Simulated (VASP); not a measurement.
# SrCd (Pm-3m) in VASP: single point with r2SCAN

Aim: the single point of SrCd with r2SCAN.

Everything below comes from runs of VASP 6.6.1. Logs are shortened: lines on timing, memory, paths and dates and some standing lists are left out, and cuts for length are marked.

## 1. The crystal as given

The structure is cubic, space group Pm-3m (No. 221). Conventional cell: a = 4.003 Å, b = 4.003 Å, c = 4.003 Å, α = 90.00°, β = 90.00°, γ = 90.00°. Sr (site symmetry m-3m) is surrounded by 8 Cd at 3.47 Å. Cd (site symmetry m-3m) is surrounded by 8 Sr at 3.47 Å.

## 2. Single point, r2SCAN

The input, POSCAR:

```
SrCd
1.0
    4.0030000000      0.0000000000      0.0000000000
    0.0000000000      4.0030000000      0.0000000000
    0.0000000000      0.0000000000      4.0030000000
Sr Cd
1 1
Direct
    0.5000000000      0.5000000000      0.5000000000
    0.0000000000      0.0000000000      0.0000000000
```

The input, INCAR.step1:

```
ALGO = Normal ; EDIFF = 1E-4
ENCUT = 520 ; GGA = PE
ISMEAR = 0 ; LASPH = T
LCHARG = F ; LREAL = F
LWAVE = T ; NBANDS = 18
NELM = 60 ; PREC = Accurate
SIGMA = 0.1
```

The input, INCAR.step2:

```
ALGO = Normal ; EDIFF = 1E-6
ENCUT = 520 ; ISIF = 2
ISMEAR = 0 ; ISTART = 1
LASPH = T ; LCHARG = F
LMIXTAU = T ; LREAL = F
LWAVE = F ; METAGGA = R2SCAN
NBANDS = 18 ; NELM = 60
PREC = Accurate ; SIGMA = 0.1
```

The input, KPOINTS:

```
k-points
0
Gamma
  4 4 4
```

Potentials or basis: VASP PAW PBE potentials, release 64 (Sr_sv, Cd).

Started as:

```
> cat potpaw_PBE.64/Sr_sv/POTCAR potpaw_PBE.64/Cd/POTCAR > POTCAR
> cp INCAR.step1 INCAR
> mpirun -np 1 vasp_std > vasp.out
> cp INCAR.step2 INCAR
> mpirun -np 1 vasp_std > vasp.out
```

OUTCAR:

```text
EDIFF = 1E-6
   ENCUT = 520
   ISIF = 2
   ISMEAR = 0
   ISTART = 1
   LASPH = T
   LREAL = F
   METAGGA = R2SCAN
   NELM = 60
   PREC = Accurate

 ion  position               nearest neighbor table
   1  0.500  0.500  0.500-   2 3.47   2 3.47   2 3.47   2 3.47   2 3.47   2 3.47   2 3.47   2 3.47

   2  0.000  0.000  0.000-   1 3.47   1 3.47   1 3.47   1 3.47   1 3.47   1 3.47   1 3.47   1 3.47

  LATTYP: Found a simple cubic cell.
 ALAT       =     4.0030000000

  Lattice vectors:

 A1 = (   4.0030000000,   0.0000000000,   0.0000000000)
 A2 = (   0.0000000000,   4.0030000000,   0.0000000000)
 A3 = (   0.0000000000,   0.0000000000,   4.0030000000)

Analysis of symmetry for initial positions (statically):
=====================================================================
 Subroutine PRICEL returns:
 Original cell was already a primitive cell.

 Routine SETGRP: Setting up the symmetry group for a
 simple cubic supercell.

 Subroutine GETGRP returns: Found 48 space group operations
 (whereof 48 operations were pure point group operations)
 out of a pool of 48 trial point group operations.

The static configuration has the point symmetry O_h .

Analysis of symmetry for dynamics (positions and initial velocities):
=====================================================================
 Subroutine PRICEL returns:
 Original cell was already a primitive cell.

 Routine SETGRP: Setting up the symmetry group for a
 simple cubic supercell.

 Subroutine GETGRP returns: Found 48 space group operations
 (whereof 48 operations were pure point group operations)
 out of a pool of 48 trial point group operations.

The dynamic configuration has the point symmetry O_h .

 Subroutine INISYM returns: Found 48 space group operations
 (whereof 48 operations are pure point group operations),
 and found     1 'primitive' translations

----------------------------------------------------------------------------------------

                                     Primitive cell

  volume of cell :      64.1441

  direct lattice vectors                    reciprocal lattice vectors
     4.003000000  0.000000000  0.000000000     0.249812641  0.000000000  0.000000000
     0.000000000  4.003000000  0.000000000     0.000000000  0.249812641  0.000000000
     0.000000000  0.000000000  4.003000000     0.000000000  0.000000000  0.249812641

  length of vectors
     4.003000000  4.003000000  4.003000000     0.249812641  0.249812641  0.249812641

  position of ions in fractional coordinates (direct lattice)
     0.500000000  0.500000000  0.500000000
     0.000000000  0.000000000  0.000000000

  ion indices of the primitive-cell ions
   primitive index   ion index
                 1           1
                 2           2

----------------------------------------------------------------------------------------

 KPOINTS: k-points

Automatic generation of k-mesh.
 Grid dimensions read from file:
 generate k-points for:    4    4    4

 Generating k-lattice:

  Cartesian coordinates                     Fractional coordinates (reciprocal lattice)
     0.062453160  0.000000000  0.000000000     0.250000000  0.000000000  0.000000000
     0.000000000  0.062453160  0.000000000     0.000000000  0.250000000  0.000000000
     0.000000000  0.000000000  0.062453160     0.000000000  0.000000000  0.250000000

  Length of vectors
     0.062453160  0.062453160  0.062453160

  Shift w.r.t. Gamma in fractional coordinates (k-lattice)
     0.000000000  0.000000000  0.000000000

 Subroutine IBZKPT returns following result:
 ===========================================

 Found     10 irreducible k-points:

 Following reciprocal coordinates:
            Coordinates               Weight
  0.000000  0.000000  0.000000      1.000000
  0.250000  0.000000  0.000000      6.000000
  0.500000  0.000000  0.000000      3.000000
  0.250000  0.250000  0.000000     12.000000
  0.500000  0.250000  0.000000     12.000000
  0.500000  0.500000  0.000000      3.000000
  0.250000  0.250000  0.250000      8.000000
  0.500000  0.250000  0.250000     12.000000
  0.500000  0.500000  0.250000      6.000000
  0.500000  0.500000  0.500000      1.000000
   k-points           NKPTS =     10   k-points in BZ     NKDIM =     10   number of bands    NBANDS=     18
   number of dos      NEDOS =    301   number of ions     NIONS =      2
   total plane-waves  NPLWV =  27000
   dimension x,y,z NGX =    30 NGY =   30 NGZ =   30
   dimension x,y,z NGXF=    60 NGYF=   60 NGZF=   60
   ions per type =               1   1
   NGX,Y,Z   is equivalent  to a cutoff of  12.46, 12.46, 12.46 a.u.
   NGXF,Y,Z  is equivalent  to a cutoff of  24.92, 24.92, 24.92 a.u.
 SYSTEM =  unknown system
   PREC   = accura    normal or accurate (medium, high low for compatibility)
   ISTART =      1    job   : 0-new  1-cont  2-samecut
   ICHARG =      0    charge: 1-file 2-atom 10-const
   ISPIN  =      1    spin polarized calculation?
   LNONCOLLINEAR =      F non collinear calculations
   LSORBIT =      F    spin-orbit coupling
   LASPH  =      T    aspherical Exc in radial PAW
   ENCUT  =  520.0 eV  38.22 Ry    6.18 a.u.   7.44  7.44  7.44*2*pi/ulx,y,z
   NELM   =     60;   NELMIN=  2; NELMDL=  0     # of ELM steps
   EDIFF  = 0.1E-05   stopping-criterion for ELM
   LREAL  =      F    real-space projection
[... 7 lines left out ...]
   TEBEG  =    0.0;   TEEND  =   0.0 temperature during run
   PSTRESS=    0.0 pullay stress
   NELECT =      22.0000    total number of electrons
   NUPDOWN=      -1.0000    fix difference up-down
   EMIN   =  10.00;   EMAX   =-10.00  energy-range for DOS
   EFERMI =   0.00;   METHOD = LEGACY
   ISMEAR =     0;   SIGMA  =   0.10  broadening in eV -4-tet -1-fermi 0-gaus
   EFERMI_NEDOS =   21; number of points for ismear=-14 and -15
   IALGO  =     38    algorithm
   IMIX   =      4    mixing-type and parameters
     AMIX     =   0.40;   BMIX     =  1.00
     AMIX_MAG =   1.60;   BMIX_MAG =  1.00
  volume/ion in A,a.u.               =      32.07       216.43
  Fermi-wavevector in a.u.,A,eV,Ry     =   1.145944  2.165521 17.867009  1.313188
  Thomas-Fermi vector in A             =   2.282631
   LORBIT       =      0    0 simple, 1 ext, 2 COOP (PROOUT), +10 PAW based schemes
   METAGGA = R2SCAN    functional components
   LHFCALC =     F    Hartree Fock is set to
   AEXX    =    0.0000 exact exchange contribution
   IVDW    =     0    specifies the selected vdW correction
   LEPSILON=     F    determine dielectric tensor
   LRPA    =     F    only Hartree local field effects (RPA)
 non-spin polarized calculation
 Gauss-broadening in eV      SIGMA  =   0.10
  energy-cutoff  :      520.00
  volume of cell :       64.14
 maximum number of plane-waves:      1750
 NGX is ok and might be reduce to    30
   NGX = 15   NGY = 15   NGZ = 15

 number of electron      21.9999998 magnetization

 Free energy of the ion-electron system (eV)
  ---------------------------------------------------
  ext. energy  EPLUGINS =         0.00000000
  ---------------------------------------------------
  free energy    TOTEN  =       -35.80300755 eV

  energy without entropy =      -35.79599004  energy(sigma->0) =      -35.79949879

 E-fermi :   2.5494     XC(G=0):  -9.7244

 val. band max:        2.4820263166   @ k =   0.2500   0.2500   0.0000
 cond. band min:       2.7388399463   @ k =   0.5000   0.2500   0.2500
 fundamental gap:      0.2568136297
 Fermi energy:         2.5493894999

 k-point     1 :       0.0000    0.0000    0.0000
  band No.  band energies     occupation
      1     -34.9444      2.00000
      2     -16.2668      2.00000
      3     -16.2668      2.00000
      4     -16.2668      2.00000
      5      -6.7485      2.00000
      6      -6.7485      2.00000
[... 10 lines left out ...]
     17       7.9199      0.00000
     18       7.9199      0.00000

 k-point     2 :       0.2500    0.0000    0.0000
  band No.  band energies     occupation
      1     -34.9383      2.00000
      2     -16.3817      2.00000
      3     -16.2581      2.00000
      4     -16.2581      2.00000
      5      -6.7341      2.00000
      6      -6.6551      2.00000
[... 10 lines left out ...]
     17       9.5555      0.00000
     18       9.5555      0.00000

 k-point     3 :       0.5000    0.0000    0.0000
  band No.  band energies     occupation
      1     -34.9322      2.00000
      2     -16.4930      2.00000
      3     -16.2494      2.00000
      4     -16.2494      2.00000
      5      -6.7196      2.00000
      6      -6.6186      2.00000
[... 10 lines left out ...]
     17       9.6383      0.00000
     18      10.8522      0.00000

 k-point     4 :       0.2500    0.2500    0.0000
  band No.  band energies     occupation
      1     -34.9323      2.00000
      2     -16.3733      2.00000
      3     -16.3604      2.00000
      4     -16.2480      2.00000
      5      -6.6909      2.00000
      6      -6.6441      2.00000
[... 10 lines left out ...]
     17       8.3147      0.00000
     18      10.6050      0.00000

 k-point     5 :       0.5000    0.2500    0.0000
  band No.  band energies     occupation
      1     -34.9264      2.00000
      2     -16.4724      2.00000
      3     -16.3519      2.00000
      4     -16.2378      2.00000
      5      -6.6840      2.00000
      6      -6.6754      2.00000
[... 10 lines left out ...]
     17       9.6331      0.00000
     18       9.6510      0.00000

 k-point     6 :       0.5000    0.5000    0.0000
  band No.  band energies     occupation
      1     -34.9206      2.00000
      2     -16.4517      2.00000
      3     -16.4517      2.00000
      4     -16.2260      2.00000
      5      -6.7451      2.00000
      6      -6.6572      2.00000
[... 10 lines left out ...]
     17       8.9573      0.00000
     18       9.0474      0.00000

 k-point     7 :       0.2500    0.2500    0.2500
  band No.  band energies     occupation
      1     -34.9265      2.00000
      2     -16.3608      2.00000
      3     -16.3498      2.00000
      4     -16.3498      2.00000
      5      -6.6527      2.00000
      6      -6.6329      2.00000
[... 10 lines left out ...]
     17       9.6682      0.00000
     18       9.6682      0.00000

 k-point     8 :       0.5000    0.2500    0.2500
  band No.  band energies     occupation
      1     -34.9206      2.00000
      2     -16.4561      2.00000
      3     -16.3409      2.00000
      4     -16.3392      2.00000
      5      -6.6947      2.00000
      6      -6.6490      2.00000
[... 10 lines left out ...]
     17       9.1355      0.00000
     18      10.7984      0.00000

 k-point     9 :       0.5000    0.5000    0.2500
  band No.  band energies     occupation
      1     -34.9149      2.00000
      2     -16.4397      2.00000
      3     -16.4397      2.00000
      4     -16.3282      2.00000
      5      -6.7076      2.00000
      6      -6.6622      2.00000
[... 10 lines left out ...]
     17       9.1159      0.00000
     18       9.7858      0.00000

 k-point    10 :       0.5000    0.5000    0.5000
  band No.  band energies     occupation
      1     -34.9092      2.00000
      2     -16.4277      2.00000
      3     -16.4277      2.00000
      4     -16.4277      2.00000
      5      -6.6727      2.00000
      6      -6.6727      2.00000
[... 10 lines left out ...]
     17       9.1867      0.00000
     18       9.1867      0.00000

------------------------ aborting loop because EDIFF is reached ----------------------------------------

  FORCE on cell =-STRESS in cart. coord.  units (eV):
  Direction    XX          YY          ZZ          XY          YZ          ZX
  --------------------------------------------------------------------------------------
  -------------------------------------------------------------------------------------
  Total        0.5797915      0.5797915      0.5797915      0.0000000     -0.0000000      0.0000000
  in kB       14.4819040     14.4819040     14.4819040      0.0000000     -0.0000000      0.0000000
  external PRESSURE =      14.4819040 kB  Pullay stress =       0.0000000 kB

 VOLUME and BASIS-vectors are now :
 -----------------------------------------------------------------------------
  energy-cutoff  :      520.00
  volume of cell :       64.14
      direct lattice vectors                 reciprocal lattice vectors
     4.003000000  0.000000000  0.000000000     0.249812641  0.000000000  0.000000000
     0.000000000  4.003000000  0.000000000     0.000000000  0.249812641  0.000000000
     0.000000000  0.000000000  4.003000000     0.000000000  0.000000000  0.249812641

 POSITION                                       TOTAL-FORCE (eV/Angst)
 -----------------------------------------------------------------------------------
      2.00150      2.00150      2.00150         0.000000      0.000000      0.000000
      0.00000      0.00000      0.00000         0.000000      0.000000      0.000000
 -----------------------------------------------------------------------------------
    total drift:                                0.000000      0.000000     -0.000000

  FREE ENERGIE OF THE ION-ELECTRON SYSTEM (eV)
  ---------------------------------------------------
  free  energy   TOTEN  =       -35.8030075501 eV

  energy  without entropy=      -35.7959900378  energy(sigma->0) =      -35.79949879
```

It took 25 s on 1 thread of Intel Xeon Platinum 8488C (Sapphire Rapids), shared host; peak memory 0.17 GiB.

Results:

| Quantity | Value |
| --- | --- |
| Free energy | -35.8030 eV |
| Pressure | 1.4 GPa |
| Band gap on the k mesh | none (metal or under the smearing width) |

Caveat: the k mesh is coarse (spacing up to 0.39 Å⁻¹), so the values aren't converged; the PAW data sets were made with another functional, which shifts forces and pressure a little.
